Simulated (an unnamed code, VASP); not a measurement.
# Te2Pt (Moncheite) in two plane-wave programs, part 2 of 2

Aim: how closely do two programs agree when they are given the same cell, functional and k mesh? The cell is taken from a series of VASP runs on this material, whose earlier steps may have relaxed, scaled or displaced it; both programs get it as it stands.

VASP 6.6.1 and the unnamed code.

So far: Starting point; VASP: zone-centre phonons, LDA.

## (3) the unnamed code: zone-centre phonons, LDA

Level of this step: the unnamed code beside VASP: Kohn-Sham DFT, plane waves, LDA (unnamed code).

The unnamed code runs on its default PAW (the set named soft_2) files.

The same cell, functional (in two slightly different forms), mesh and smearing now go to the unnamed code, which takes its cutoff from its data sets.

input.yaml

```yaml
crystal:
  lattice:
    - [4.0172852372, 0.0, 0.0]
    - [-2.0086426186, 3.4790710697, 0.0]
    - [0.0, 0.0, 5.121666101]
  atoms:
    - { symbol: Te, position: [0.3333333333, 0.6666666667, 0.2623624959] }
    - { symbol: Te, position: [0.6666666667, 0.3333333333, 0.7376375041] }
    - { symbol: Pt, position: [0.0, 0.0, 0.0] }
hamiltonian:
  xc: lda
  pseudopotentials: { kind: paw }
kpoints:
  mp_grid: { grid: [11, 11, 8] }
scf:
  occupations: { method: methfessel_paxton, width: 0.2 }
phonons:
  method: dfpt
  qpoints: [[0, 0, 0]]
```

Launch:

```sh
dft run input.yaml --threads 4 --pin off --max-ram 9216MiB --backend cpu --events-out ev --progress --plain --runs-dir out
```

Numbers of over 12 decimals in the logs are rounded to 6 here.

Log:

```text
Engine: dft, aarch64-unknown-linux-gnu
Pseudopotentials: kind: paw
Pseudopotential: Te, paw, valence charge 16, recommended cutoff 420 eV (normal), Te.paw
Pseudopotential: Pt, paw, valence charge 18, recommended cutoff 420 eV (normal), Pt.paw
Functional definition: SPW92
  exchange = slater_x
  correlation = pw_c
Crystal: 3 atoms, lattice volume = 71.583 Å³
Basis set: ecut = 420 eV, 1409 PW (Γ), exchange–correlation on 54×54×72 points (8 copies of the dense FFT grid, shifted against one another)
Bands: 30, of which v1, the nominal top of the filled ones, is band 25 counted from 1 (24 counted from 0)
Symmetry: 12 space group operations
k-points: 270 of 968 (irreducible under 2 space group operations, time reversal used)
Non-local potential: Te, projectors of the file, l = 0: 2, l = 1: 2, l = 2: 2, l = 3: 2
Non-local potential: Pt, projectors of the file, l = 0: 3, l = 1: 2, l = 2: 2, l = 3: 1
PAW form: soft (Blöchl's): semilocal exchange-correlation on the pseudo side does not see the compensation charge
PAW frozen core: Te, regenerated for the run's functional, and the local potential with it (the file was generated under x = pbe(κ = 0.804, μ = 0.219515), c = pbe(β = 0.066725))
PAW frozen core: Pt, regenerated for the run's functional, and the local potential with it (the file was generated under x = pbe(κ = 0.804, μ = 0.219515), c = pbe(β = 0.066725))
PAW one-centre angular grid: Te, 590 points (default); XC on 64 Gauss nodes
PAW one-centre angular grid: Pt, 590 points (default); XC on 64 Gauss nodes
Initial density: superposition of atomic densities (neutral atoms: chi_scale 0, normalization atom), corrected by the library's trained network
Initial wavefunctions: pseudopotential atomic-orbital guess
Functional: x = slater, c = lda
SCF iter   1: F=—  HF=-25900.642957 eV  |F-HF|=—  |Δ(HF+E_count)|=         —  Δρ=6.23e-3  dr2=1.84e-2  ethr=1.77e-3  ⟨swp⟩=5.8  Hψ=33005  notcnv=0
preconditioner: auto → LDOS  [metal: Δε(μ)=0.023 eV  Ē_g=9.085 eV  σ=0.200 eV  W_gap=0.10  n_scr=22 (ndim 8)  ℏωp=20.6 eV  f_vac=0.011  D(μ)=1.41/eV (n_scr^D=8)  β→1.0]
SCF iter   2: F=—  HF=-25900.639811 eV  |F-HF|=—  |Δ(HF+E_count)|=   3.15e-3  S|Δr|=    0.00e0  Δρ=2.84e-3  dr2=8.41e-3  ethr=3.68e-5  ⟨swp⟩=2.0  Hψ=15945  notcnv=0
preconditioner: auto → Kerker (q_TF=auto, 2.570 Å⁻¹)  [metal: Δε(μ)=0.041 eV  Ē_g=9.089 eV  σ=0.200 eV  W_gap=0.17  n_scr=22 (ndim 8)  ℏωp=20.6 eV  f_vac=0.008  D(μ)=1.42/eV (n_scr^D=8)  β→0.5]
SCF iter   3: F=—  HF=-25900.636645 eV  |F-HF|=—  |Δ(HF+E_count)|=   3.17e-3  S|Δr|=    0.00e0  Δρ=9.05e-4  dr2=4.73e-4  ethr=1.68e-5  ⟨swp⟩=2.0  Hψ=13691  notcnv=0
SCF iter   4: F=—  HF=-25900.636512 eV  |F-HF|=—  |Δ(HF+E_count)|=   1.34e-4  S|Δr|=    0.00e0  Δρ=2.40e-4  dr2=7.65e-5  ethr=9.47e-7  ⟨swp⟩=2.1  Hψ=10837  notcnv=0
SCF iter   5: F=—  HF=-25900.636495 eV  |F-HF|=—  |Δ(HF+E_count)|=   1.65e-5  S|Δr|=    0.00e0  Δρ=7.53e-5  dr2=7.12e-6  ethr=1.53e-7  ⟨swp⟩=2.5  Hψ=10536  notcnv=0
SCF iter   6: F=—  HF=-25900.636491 eV  |F-HF|=—  |Δ(HF+E_count)|=   3.90e-6  S|Δr|=    0.00e0  Δρ=2.27e-5  dr2=5.21e-7  ethr=1.42e-8  ⟨swp⟩=2.0  Hψ=10680  notcnv=0
SCF iter   7: F=—  HF=-25900.636493 eV  |F-HF|=—  |Δ(HF+E_count)|=   1.59e-6  S|Δr|=    0.00e0  Δρ=9.47e-6  dr2=1.08e-7  ethr=1.04e-9  ⟨swp⟩=2.2  Hψ=13588  notcnv=0
SCF iter   8: F=—  HF=-25900.636493 eV  |F-HF|=—  |Δ(HF+E_count)|=   1.68e-8  S|Δr|=    0.00e0  Δρ=2.39e-6  dr2=7.82e-9  ethr=2.15e-10  ⟨swp⟩=2.8  Hψ=13417  notcnv=0
SCF iter   9: F=—  HF=-25900.636493 eV  |F-HF|=—  |Δ(HF+E_count)|=   1.18e-9  S|Δr|=    0.00e0  Δρ=7.12e-7  dr2=5.72e-10  ethr=1.56e-11  ⟨swp⟩=2.9  Hψ=13697  notcnv=0
SCF iter  10: F=—  HF=-25900.636493 eV  |F-HF|=—  |Δ(HF+E_count)|=  5.46e-11  S|Δr|=    0.00e0  Δρ=2.16e-7  dr2=3.88e-11  ethr=1.14e-12  ⟨swp⟩=2.4  Hψ=10810  notcnv=0
SCF iter  11: F=-25900.636493 eV  HF=-25900.636493 eV  |F-HF|=7.28e-12  |Δ(HF+E_count)|=  2.18e-11  S|Δr|=    0.00e0  Δρ=5.19e-8  dr2=2.30e-12  ethr=1.00e-12  ⟨swp⟩=7.4  Hψ=37678  notcnv=0
SCF 1 converged in 11 iterations: F = -25900.636493 eV  dr2 = 2.30e-12
  greatest PAW one-centre occupation: 1.000 electrons in one spin orbital (limit 2), on the Pt atom at site 2 (counted from 0), in its partial waves of l = 0
DFPT response loops at Γ: preconditioner auto → Kerker (q_TF=auto, 2.570 Å⁻¹) (partly filled bands, converged f_vac=0.008); β = 1.00, the filter's whole step (`scf.mixing.beta` (0.50) is not read by the response loops under this deck's `scf.mixing.preconditioner`; to damp them name `kerker` or `kerker_dos`, under which they read `scf.mixing.beta`, and type it under 1.00, their step now; both keys bind the ground state too); Broyden in place of MSR1
SCF converged after 11 iterations
Stability not checked: this state was not tested for a lower state beside it, because cold or Methfessel-Paxton smearing, or corrected tetrahedra, fill the levels in a way that the test cannot read (fill_not_monotonic; see scf.lower_state_search)
Free energy (F): -25900.636493 eV
Harris-Foulkes:  -25900.636493 eV  (|F-HF|=7.28e-12)
Internal energy: -25900.633472 eV  (E = F + TS)
E sigma→0 (E₀):  -25900.635738 eV
Entropy (-TS):   -0.003021 eV (-1.007 meV/atom)
Fermi energy:    13.918129 eV
--- Per-component energies (eV) ---
  E_band       = -691.211173
  E_kinetic    = 1005.896730
  E_local      = -4384.398630  (includes V_loc(G=0)·N_el)
  E_nonlocal   = -403.031648
  E_hartree    = 2333.620057
  E_xc         = -510.386339
  E_vxc        = -515.484721  (∫ρ·V_xc dr)
  E_paw        = -18198.536181  (= ΣΔE_a)
  E_vpaw       = -1061.432948  (= ΣTr[D̂ρ^β])
  E_aug_tail   = -0.000137  (compensation charges beyond the density's cutoff)
  E_ewald      = -5745.618517
  E_core_change = 1.821192  (= ΣΔE_core)
  E_smearing   = -0.003021  (= −TS)
  E_closure    = 0.000000  (closes the sum)
  Σ components = -25900.636493   (vs F -25900.636493, Δ=0.00e0)
--- Band table (eV; the first three rows and the last of 270) ---
  k-point 0: bands = [... 21 lower, 11.2210, 13.4397, 13.4397, 14.8569, 14.8569, 15.5325, 16.4982, 18.1742, ... 1 higher]
  k-point 1: bands = [... 21 lower, 11.2409, 13.2807, 13.2807, 15.0585, 15.0742, 15.0742, 16.6430, 18.5177, ... 1 higher]
  k-point 2: bands = [... 21 lower, 11.3043, 12.9855, 12.9855, 14.0906, 15.5390, 15.5390, 17.0702, 19.1181, ... 1 higher]
  k-point 269: bands = [... 21 lower, 10.4575, 10.8406, 11.4151, 12.5692, 14.6985, 15.2310, 17.5547, 19.4111, ... 1 higher]
--- Phonons (Γ-DFPT): 4 representative perturbations + reference, on 270 of 968 k-points (Σ response iterations 12) ---
  k mesh reduced under 2 symmetry operations, with k and −k counted as one. Each operation leaves every solved perturbation unchanged. A smaller set is not used because it would not reduce the number of displacements times k-points to solve
  ASR residual: 9.474e-5 → 0.000e0 eV/Å²; symmetrization residual: 3.688e-5 eV/Å²
  ASR residual per site (eV/Å²): 9.47e-5 9.47e-5 3.09e-5
  Γ frequencies (cm⁻¹): 0.00 0.00 0.00 107.59 107.59 154.41 164.50 173.48 173.48
  non-analytic LO–TO correction: not included (Born effective charges unavailable; polar crystals: no LO–TO splitting at Γ)
--- Phonons (arbitrary-q DFPT): 1 explicit q-point ---
  q = [0, 0, 0] (of the zone-centre solve; hermiticity 5.42e-6, symmetrization 6.94e-7): -0.00 -0.00 -0.00 107.59 107.59 154.41 164.50 173.48 173.48
  sum rule: each row above includes the acoustic sum rule's correction from the zone centre's row sums; it moved no ω² by more than (0.45 cm⁻¹)²
```

The job ended after 65 s (4 threads of Arm Neoverse V2, shared host; peak memory 1.9 GiB).

## (4) Comparison

Known differences besides the potentials themselves: the two LDA forms differ slightly; the data sets hold 50 valence electrons in the unnamed code (default PAW (the set named soft_2) files) and 22 in VASP; the cutoff is 420 eV in the unnamed code and 400 eV in VASP; VASP's log shows a relativistic correction to its local exchange, the unnamed code's none. Total energies have different zeros and are not compared.

Compared:

| quantity | unnamed code | VASP | difference |
| --- | --- | --- | --- |
| optical mode 1 to 2 (cm⁻¹) | 107.6 | 108.3 | -0.69 % |
| optical mode 3 (cm⁻¹) | 154.4 | 155.0 | -0.41 % |
| optical mode 4 (cm⁻¹) | 164.5 | 164.4 | +0.09 % |
| optical mode 5 to 6 (cm⁻¹) | 173.5 | 173.8 | -0.16 % |

Modes are paired by rising frequency and degeneracy, not by their patterns, so a pair may still set unlike modes beside each other.

## (5) Results

| Property | Result |
| --- | --- |
| r.m.s. difference of the optical zone-centre modes, each program's sorted by frequency (zone-centre phonons, LDA) | 0.53 cm⁻¹ |
| difference in optical mode 1 to 2 (zone-centre phonons, LDA) | -0.7 % |

What this shows: The r.m.s. difference of the optical zone-centre modes, each program's sorted by frequency is 0.53 cm⁻¹ (zone-centre phonons, LDA). Among the rows given in per cent, the largest difference of the zone-centre phonons, LDA pair is in optical mode 1 to 2, -0.7 %. 1 further run of this series is not shown here. How closely two codes agree says nothing of how well the functional describes the real material.

[Lines on the potential files, build, host, timing and source positions are cut from VASP's logs without a mark.]

[Logs are printed without paths, hosts, clocks, repeated set-up lines and the standing remarks that a program may print on its own settings, such as how far it seeks lower states.]

[Hosts, paths, dates, database ids (printed as entryN), source tags and the programs' standing remarks are cut or masked in the printed files.]
